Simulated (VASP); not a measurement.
# RuW (P-6m2) in VASP: single point with LDA

Aim: the single point of RuW with LDA.

Everything below comes from runs of VASP 6.6.1. Logs are shortened: lines on timing, memory, paths and dates and some standing lists are left out, and cuts for length are marked.

**1. The cell of the first run**

It takes space group P-6m2 (No. 187, hexagonal). Conventional cell: a = 2.869 Å, b = 2.869 Å, c = 4.627 Å, α = 90.00°, β = 90.00°, γ = 120.00°. Ru (site symmetry -6m2) has 6 W at 2.85 Å and 6 Ru at 2.87 Å as nearest neighbours. Around W (site symmetry -6m2) lie 6 Ru at 2.85 Å and 6 W at 2.87 Å.

The cell comes from a database or a generator and needn't be the stable form of this composition.

**2. Single point, LDA (functional LDA, strained and moved within the space group)**

INCAR

```
PREC = Accurate ; ENCUT = 520
EDIFF = 1E-6 ; ISMEAR = 0
SIGMA = 0.1 ; LREAL = False
LASPH = True ; NELM = 100
ALGO = Normal ; ISIF = 2
LWAVE = False ; LCHARG = True
GGA = CA ; LELF = True
LVHAR = True ; NBANDS = 21
```

KPOINTS

```
Automatic mesh
0
Gamma
  18 18 10
```

POSCAR

```
RuW
1.0
    2.8691805064      0.0000000000      0.0000000000
   -1.4345902532      2.4847832065      0.0000000000
    0.0000000000      0.0000000000      4.6273428178
Ru W
1 1
Direct
    0.0000000000      0.0000000000      0.5000000000
    0.6666666700      0.3333333300      0.0000000000
```

Potentials or basis: VASP PAW LDA potentials, release 64 (Ru_pv, W_sv).

Command:

```sh
$ cat potpaw_LDA.64/Ru_pv/POTCAR potpaw_LDA.64/W_sv/POTCAR > POTCAR
$ mpirun -np 1 vasp_std > vasp.out
```

OUTCAR:

```text
PREC = Accurate
   ENCUT = 520
   EDIFF = 1E-6
   ISMEAR = 0
   LREAL = False
   LASPH = True
   NELM = 100
   ISIF = 2
   GGA = CA

 ion  position               nearest neighbor table
   1  0.000  0.000  0.500-   2 2.85   2 2.85   2 2.85   2 2.85   2 2.85   2 2.85
   2  0.667  0.333  0.000-   1 2.85   1 2.85   1 2.85   1 2.85   1 2.85   1 2.85

  LATTYP: Found a hexagonal cell.
 ALAT       =     2.8691805064
 C/A-ratio  =     1.6127750790

  Lattice vectors:

 A1 = (   2.8691805064,   0.0000000000,   0.0000000000)
 A2 = (  -1.4345902532,   2.4847832065,   0.0000000000)
 A3 = (   0.0000000000,   0.0000000000,   4.6273428178)

Analysis of symmetry for initial positions (statically):
=====================================================================
 Subroutine PRICEL returns:
 Original cell was already a primitive cell.

 Routine SETGRP: Setting up the symmetry group for a
 hexagonal supercell.

 Subroutine GETGRP returns: Found 12 space group operations
 (whereof 12 operations were pure point group operations)
 out of a pool of 24 trial point group operations.

The static configuration has the point symmetry D_3h.

Analysis of symmetry for dynamics (positions and initial velocities):
=====================================================================
 Subroutine PRICEL returns:
 Original cell was already a primitive cell.

 Routine SETGRP: Setting up the symmetry group for a
 hexagonal supercell.

 Subroutine GETGRP returns: Found 12 space group operations
 (whereof 12 operations were pure point group operations)
 out of a pool of 24 trial point group operations.

The dynamic configuration has the point symmetry D_3h.

 Subroutine INISYM returns: Found 12 space group operations
 (whereof 12 operations are pure point group operations),
 and found     1 'primitive' translations

----------------------------------------------------------------------------------------

                                     Primitive cell

  volume of cell :      32.9897

  direct lattice vectors                    reciprocal lattice vectors
     2.869180506  0.000000000  0.000000000     0.348531575  0.201224798  0.000000000
    -1.434590253  2.484783206  0.000000000     0.000000000  0.402449597  0.000000000
[... 75 lines left out ...]
 SYSTEM =  unknown system
   PREC   = accura    normal or accurate (medium, high low for compatibility)
   ISTART =      0    job   : 0-new  1-cont  2-samecut
   ICHARG =      2    charge: 1-file 2-atom 10-const
   ISPIN  =      1    spin polarized calculation?
   LNONCOLLINEAR =      F non collinear calculations
   LSORBIT =      F    spin-orbit coupling
   LASPH  =      T    aspherical Exc in radial PAW
   ENCUT  =  520.0 eV  38.22 Ry    6.18 a.u.   5.33  5.33  8.60*2*pi/ulx,y,z
   NELM   =    100;   NELMIN=  2; NELMDL= -5     # of ELM steps
   EDIFF  = 0.1E-05   stopping-criterion for ELM
   LREAL  =      F    real-space projection
   EDIFFG = 0.1E-04   stopping-criterion for IOM
   NSW    =      0    number of steps for IOM
   IBRION =     -1    ionic relax: 0-MD 1-quasi-New 2-CG
   NFREE  =      0    steps in history (QN), initial steepest desc. (CG)
   ISIF   =      2    stress and relaxation
   ISYM   =      2    0-nonsym 1-usesym 2-fastsym
   POTIM  = 0.5000    time-step for ionic-motion
   TEBEG  =    0.0;   TEEND  =   0.0 temperature during run
   PSTRESS=    0.0 pullay stress
   NELECT =      28.0000    total number of electrons
   NUPDOWN=      -1.0000    fix difference up-down
   EMIN   =  10.00;   EMAX   =-10.00  energy-range for DOS
   EFERMI =   0.00;   METHOD = LEGACY
   ISMEAR =     0;   SIGMA  =   0.10  broadening in eV -4-tet -1-fermi 0-gaus
   EFERMI_NEDOS =   21; number of points for ismear=-14 and -15
   IALGO  =     38    algorithm
   IMIX   =      4    mixing-type and parameters
     AMIX     =   0.40;   BMIX     =  1.00
     AMIX_MAG =   1.60;   BMIX_MAG =  1.00
  volume/ion in A,a.u.               =      16.49       111.31
  Fermi-wavevector in a.u.,A,eV,Ry     =   1.550011  2.929096 32.688468  2.402535
  Thomas-Fermi vector in A             =   2.654736
   LORBIT       =      0    0 simple, 1 ext, 2 COOP (PROOUT), +10 PAW based schemes
   GGA     = CA    functional components
   LHFCALC =     F    Hartree Fock is set to
   AEXX    =    0.0000 exact exchange contribution
   IVDW    =     0    specifies the selected vdW correction
   LEPSILON=     F    determine dielectric tensor
   LRPA    =     F    only Hartree local field effects (RPA)
 non-spin polarized calculation
 Gauss-broadening in eV      SIGMA  =   0.10
  energy-cutoff  :      520.00
  volume of cell :       32.99
 maximum number of plane-waves:       905
 NGX is ok and might be reduce to    24
   NGX = 11   NGY = 11   NGZ = 17

 number of electron      28.0000007 magnetization

 Free energy of the ion-electron system (eV)
  ---------------------------------------------------
  ext. energy  EPLUGINS =         0.00000000
  ---------------------------------------------------
  free energy    TOTEN  =       -24.09588753 eV

  energy without entropy =      -24.08808749  energy(sigma->0) =      -24.09198751

 E-fermi :   9.7603     XC(G=0): -13.4135

 val. band max:        9.7603394832   @ k =   0.2778   0.0000   0.2000
 cond. band min:       9.7654525291   @ k =   0.1667   0.0556   0.0000
 fundamental gap:      0.0051130459
 Fermi energy:         9.7603449433

 k-point     1 :       0.0000    0.0000    0.0000
  band No.  band energies     occupation
      1     -63.6379      2.00000
      2     -32.3967      2.00000
      3     -32.2224      2.00000
      4     -32.2224      2.00000
      5     -28.0962      2.00000
      6     -27.5949      2.00000
[... 565 lines left out ...]
     20      19.4480      0.00000
     21      20.4094      0.00000

 [... further k-points ...]
[... 5 lines left out ...]
  --------------------------------------------------------------------------------------
  -------------------------------------------------------------------------------------
  Total       -6.9792995     -6.9792995     -7.5264499      0.0000000     -0.0000000      0.0000000
  in kB     -338.9568117   -338.9568117   -365.5297299      0.0000000     -0.0000000      0.0000000
  external PRESSURE =    -347.8144511 kB  Pullay stress =       0.0000000 kB

 VOLUME and BASIS-vectors are now :
 -----------------------------------------------------------------------------
  energy-cutoff  :      520.00
  volume of cell :       32.99
      direct lattice vectors                 reciprocal lattice vectors
     2.869180506  0.000000000  0.000000000     0.348531575  0.201224798  0.000000000
    -1.434590253  2.484783206  0.000000000     0.000000000  0.402449597  0.000000000
     0.000000000  0.000000000  4.627342818     0.000000000  0.000000000  0.216106746

 POSITION                                       TOTAL-FORCE (eV/Angst)
 -----------------------------------------------------------------------------------
      0.00000      0.00000      2.31367         0.000000     -0.000000      0.000000
      1.43459      0.82826      0.00000        -0.000000      0.000000      0.000000
 -----------------------------------------------------------------------------------
    total drift:                               -0.000015      0.000008      0.000000

  FREE ENERGIE OF THE ION-ELECTRON SYSTEM (eV)
  ---------------------------------------------------
  free  energy   TOTEN  =       -24.0958875330 eV

  energy  without entropy=      -24.0880874940  energy(sigma->0) =      -24.09198751
```

Run time: 1.8 min. Hardware: 1 thread of AMD EPYC 7R43 (Zen 3), shared host; peak memory 0.22 GiB.

Results:

```yaml
Free_energy: -24.0959 eV
Pressure: -34.8 GPa
Band_gap_on_the_k_mesh: none (metal or under the smearing width)
```

Caveat: the cell as given lies far from equilibrium; so large a pressure means that the cell lies far from this level's equilibrium, or that cutoff or potentials fall short. The run has no spin-orbit coupling, so splittings on W are missing.
